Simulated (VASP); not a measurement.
# BeNi (Pm-3m) in VASP: further runs, part 2 of 2

VASP 6.6.1.

## (3) Relaxation of cell and atoms, PBEsol

This run uses another cell than the first one, of 8.66 Å³/atom.

Contents of INCAR:

```
SYSTEM = BeNi
PREC = Accurate
ENCUT = 600
EDIFF = 1E-7
ISMEAR = -1
SIGMA = 0.08
LREAL = .FALSE.
LASPH = .TRUE.
NELM = 120
ALGO = Normal
ISIF = 3
LWAVE = .FALSE.
LCHARG = .FALSE.
GGA = PS
IBRION = 2
NSW = 100
EDIFFG = -0.002
GGA_COMPAT = .FALSE.
NELMIN = 4
```

Contents of KPOINTS:

```
regular mesh
0
G
  12 12 12
  0 0 0
```

Contents of POSCAR:

```
BeNi
1.0
    2.5869995900      0.0000000000      0.0000000000
    0.0000000000      2.5869995900      0.0000000000
    0.0000000000      0.0000000000      2.5869995900
Be Ni
1 1
Direct
    0.0000000000      0.0000000000      0.0000000000
    0.5000000000      0.5000000000      0.5000000000
```

Potentials or basis: VASP PAW PBE potentials, release 64 (Be, Ni).

Command:

```bash
$ cat potpaw_PBE.64/Be/POTCAR potpaw_PBE.64/Ni/POTCAR > POTCAR
$ mpirun -np 1 vasp_std > vasp.out
```

OUTCAR:

```text
SYSTEM = BeNi
   PREC = Accurate
   ENCUT = 600
   EDIFF = 1E-7
   ISMEAR = -1
   LREAL = .FALSE.
   LASPH = .TRUE.
   NELM = 120
   ISIF = 3
   GGA = PS
   IBRION = 2
   NSW = 100
   EDIFFG = -0.002
   NELMIN = 4

 ion  position               nearest neighbor table
   1  0.000  0.000  0.000-   2 2.24   2 2.24   2 2.24   2 2.24   2 2.24   2 2.24   2 2.24   2 2.24

   2  0.500  0.500  0.500-   1 2.24   1 2.24   1 2.24   1 2.24   1 2.24   1 2.24   1 2.24   1 2.24

  LATTYP: Found a simple cubic cell.
 ALAT       =     2.5869995900

  Lattice vectors:

 A1 = (   2.5869995900,   0.0000000000,   0.0000000000)
 A2 = (   0.0000000000,   2.5869995900,   0.0000000000)
 A3 = (   0.0000000000,   0.0000000000,   2.5869995900)

Analysis of symmetry for initial positions (statically):
=====================================================================
 Subroutine PRICEL returns:
 Original cell was already a primitive cell.

 Routine SETGRP: Setting up the symmetry group for a
 simple cubic supercell.

 Subroutine GETGRP returns: Found 48 space group operations
 (whereof 48 operations were pure point group operations)
 out of a pool of 48 trial point group operations.

The static configuration has the point symmetry O_h .

Analysis of symmetry for dynamics (positions and initial velocities):
[... 230 lines left out ...]
--------------------------------------- Ionic step        3  -------------------------------------------

 number of electron      12.0000003 magnetization

 Free energy of the ion-electron system (eV)
  ---------------------------------------------------
  ext. energy  EPLUGINS =         0.00000000
  ---------------------------------------------------
  free energy    TOTEN  =       -11.12454835 eV

  energy without entropy =      -11.10418160  energy(sigma->0) =      -11.11436497

 E-fermi :   9.1817     XC(G=0): -12.6510

 val. band max:        9.1776096374   @ k =   0.4167   0.4167   0.2500
 cond. band min:       9.1914397465   @ k =   0.5000   0.1667   0.0833
 fundamental gap:      0.0138301091
 Fermi energy:         9.1817079886

 k-point     1 :       0.0000    0.0000    0.0000
  band No.  band energies     occupation
      1      -1.2909      2.00000
      2       5.5211      2.00000
      3       5.5211      2.00000
      4       7.8581      2.00000
      5       7.8581      2.00000
      6       7.8581      2.00000
      7      16.2115      0.00000
      8      16.2115      0.00000
      9      16.2115      0.00000
     10      23.5741      0.00000
[... 287 lines left out ...]
 k-point    24 :       0.4167    0.3333    0.0000
  band No.  band energies     occupation
      1       3.6186      2.00000
      2       4.9895      2.00000
      3       6.4956      2.00000
      4       6.8862      2.00000
      5       7.1448      2.00000
      6       7.3643      2.00000
      7       9.3790      0.15660
      8      15.2299      0.00000
      9      17.5129      0.00000
     10      21.0430      0.00000

 [... further k-points ...]

------------------------ aborting loop because EDIFF is reached ----------------------------------------

  FORCE on cell =-STRESS in cart. coord.  units (eV):
  Direction    XX          YY          ZZ          XY          YZ          ZX
  --------------------------------------------------------------------------------------
  -------------------------------------------------------------------------------------
  Total        0.0012982      0.0012982      0.0012982     -0.0000000      0.0000000     -0.0000000
  in kB        0.1205076      0.1205076      0.1205076     -0.0000000      0.0000000     -0.0000000
  external PRESSURE =       0.1205076 kB  Pullay stress =       0.0000000 kB
[... 17 lines left out ...]
  FREE ENERGIE OF THE ION-ELECTRON SYSTEM (eV)
  ---------------------------------------------------
  free  energy   TOTEN  =       -11.1245483497 eV

  energy  without entropy=      -11.1041815967  energy(sigma->0) =      -11.11436497

 reached required accuracy - stopping structural energy minimisation
```

CONTCAR:

```text
BeNi
   1.00000000000000
     2.5843258586520323    0.0000000000000000   -0.0000000000000000
    -0.0000000000000000    2.5843258586520323   -0.0000000000000000
    -0.0000000000000000    0.0000000000000000    2.5843258586520323
  Be              Ni
     1     1
Direct
     0.0000000000000000    0.0000000000000000    0.0000000000000000
     0.5000000000000000    0.5000000000000000    0.5000000000000000

  0.00000000E+00  0.00000000E+00  0.00000000E+00
  0.00000000E+00  0.00000000E+00  0.00000000E+00
```

It took 33 s on 1 thread of Intel Xeon 8481C, shared host; peak memory 0.16 GiB.

What came out:

```
Free energy                           : -11.1245 eV
Relaxed volume                        : 8.63 Å³/atom
Relaxed cell                          : a = 2.584 Å, b = 2.584 Å, c = 2.584 Å, α = 90.00°, β = 90.00°, γ = 90.00°
Space group after relaxing (to 0.1 Å) : Pm-3m (No. 221)
Energy gained by relaxing             : 0.1 meV/atom
Ionic steps                           : 3
Pressure after relaxing               : 0.0 GPa
Band gap on the k mesh                : zero (bands 6 and 7 overlap by 6.48 eV)
```

The path:
| step | energy change (eV) | largest force (eV/Å) | pressure (GPa) | volume (Å³) |
| --- | --- | --- | --- | --- |
| 1 | 0.0000 | 0.0000 | -0.60 | 17.31 |
| 2 | -0.0001 | 0.0000 | 0.44 | 17.23 |
| 3 | -0.0001 | 0.0000 | 0.01 | 17.26 |

Final structure:
```
Be Ni
1.0
     2.58433    0.00000    0.00000
     0.00000    2.58433    0.00000
     0.00000    0.00000    2.58433
Be Ni
1 1
Direct
  0.00000 0.00000 0.00000
  0.50000 0.50000 0.50000
```

Caveat: the PAW data sets were made with another functional, which shifts forces and pressure a little. Spin polarisation is off, so any magnetic state and its effect on volume and gap are missing.

## (4) Single point, PBEsol

Contents of INCAR:

```
SYSTEM = BeNi
PREC = Accurate
ENCUT = 600
EDIFF = 1E-6
ISMEAR = -1
SIGMA = 0.08
LREAL = .False.
LASPH = .True.
NELM = 120
ALGO = Normal
ISIF = 2
LWAVE = .False.
LCHARG = .True.
GGA = PS
LELF = .True.
LVHAR = .True.
NBANDS = 13
GGA_COMPAT = .False.
```

Contents of KPOINTS:

```
regular mesh
0
Gamma
  12 12 12
  0 0 0
```

Contents of POSCAR:

```
BeNi
1.0
    2.5834674950      0.0000000000      0.0000000000
    0.0000000000      2.5834674950      0.0000000000
    0.0000000000      0.0000000000      2.5834674950
Be Ni
1 1
Direct
    0.0000000000      0.0000000000      0.0000000000
    0.5000000000      0.5000000000      0.5000000000
```

Command:

```bash
$ cat potpaw_PBE.64/Be/POTCAR potpaw_PBE.64/Ni/POTCAR > POTCAR
$ mpirun -np 1 vasp_std > vasp.out
```

Wall time 14 s (1 thread of Intel Xeon 8481C, shared host); peak memory 0.15 GiB.

Results (log left out):

- Free energy: -11.1245 eV
- Pressure: 0.2 GPa
- Band gap on the k mesh: zero (bands 6 and 7 overlap by 6.48 eV)

Levels at points of the mesh, in eV from the Fermi level:
| k point | band 2 | band 3 | band 4 | band 5 | band 6 | band 7 | band 8 | band 9 | band 10 | band 11 |
| --- | --- | --- | --- | --- | --- | --- | --- | --- | --- | --- |
| (0.00, 0.00, 0.00) | -3.67 | -3.67 | -1.33 | -1.33 | -1.33 | 7.03 | 7.03 | 7.03 | 14.40 | 14.40 |
| (0.50, 0.00, 0.00) | -4.95 | -3.23 | -2.38 | -2.38 | -1.24 | 0.02 | 11.80 | 11.80 | 15.12 | 16.92 |
| (0.50, 0.50, 0.00) | -3.34 | -2.13 | -2.13 | -1.98 | -1.98 | -0.74 | 5.02 | 6.06 | 12.13 | 19.48 |
| (0.50, 0.50, 0.50) | -4.71 | -4.71 | -0.70 | -0.70 | 5.74 | 5.74 | 5.74 | 6.19 | 6.19 | 6.19 |

Caveat: the PAW data sets were made with another functional, which shifts forces and pressure a little.
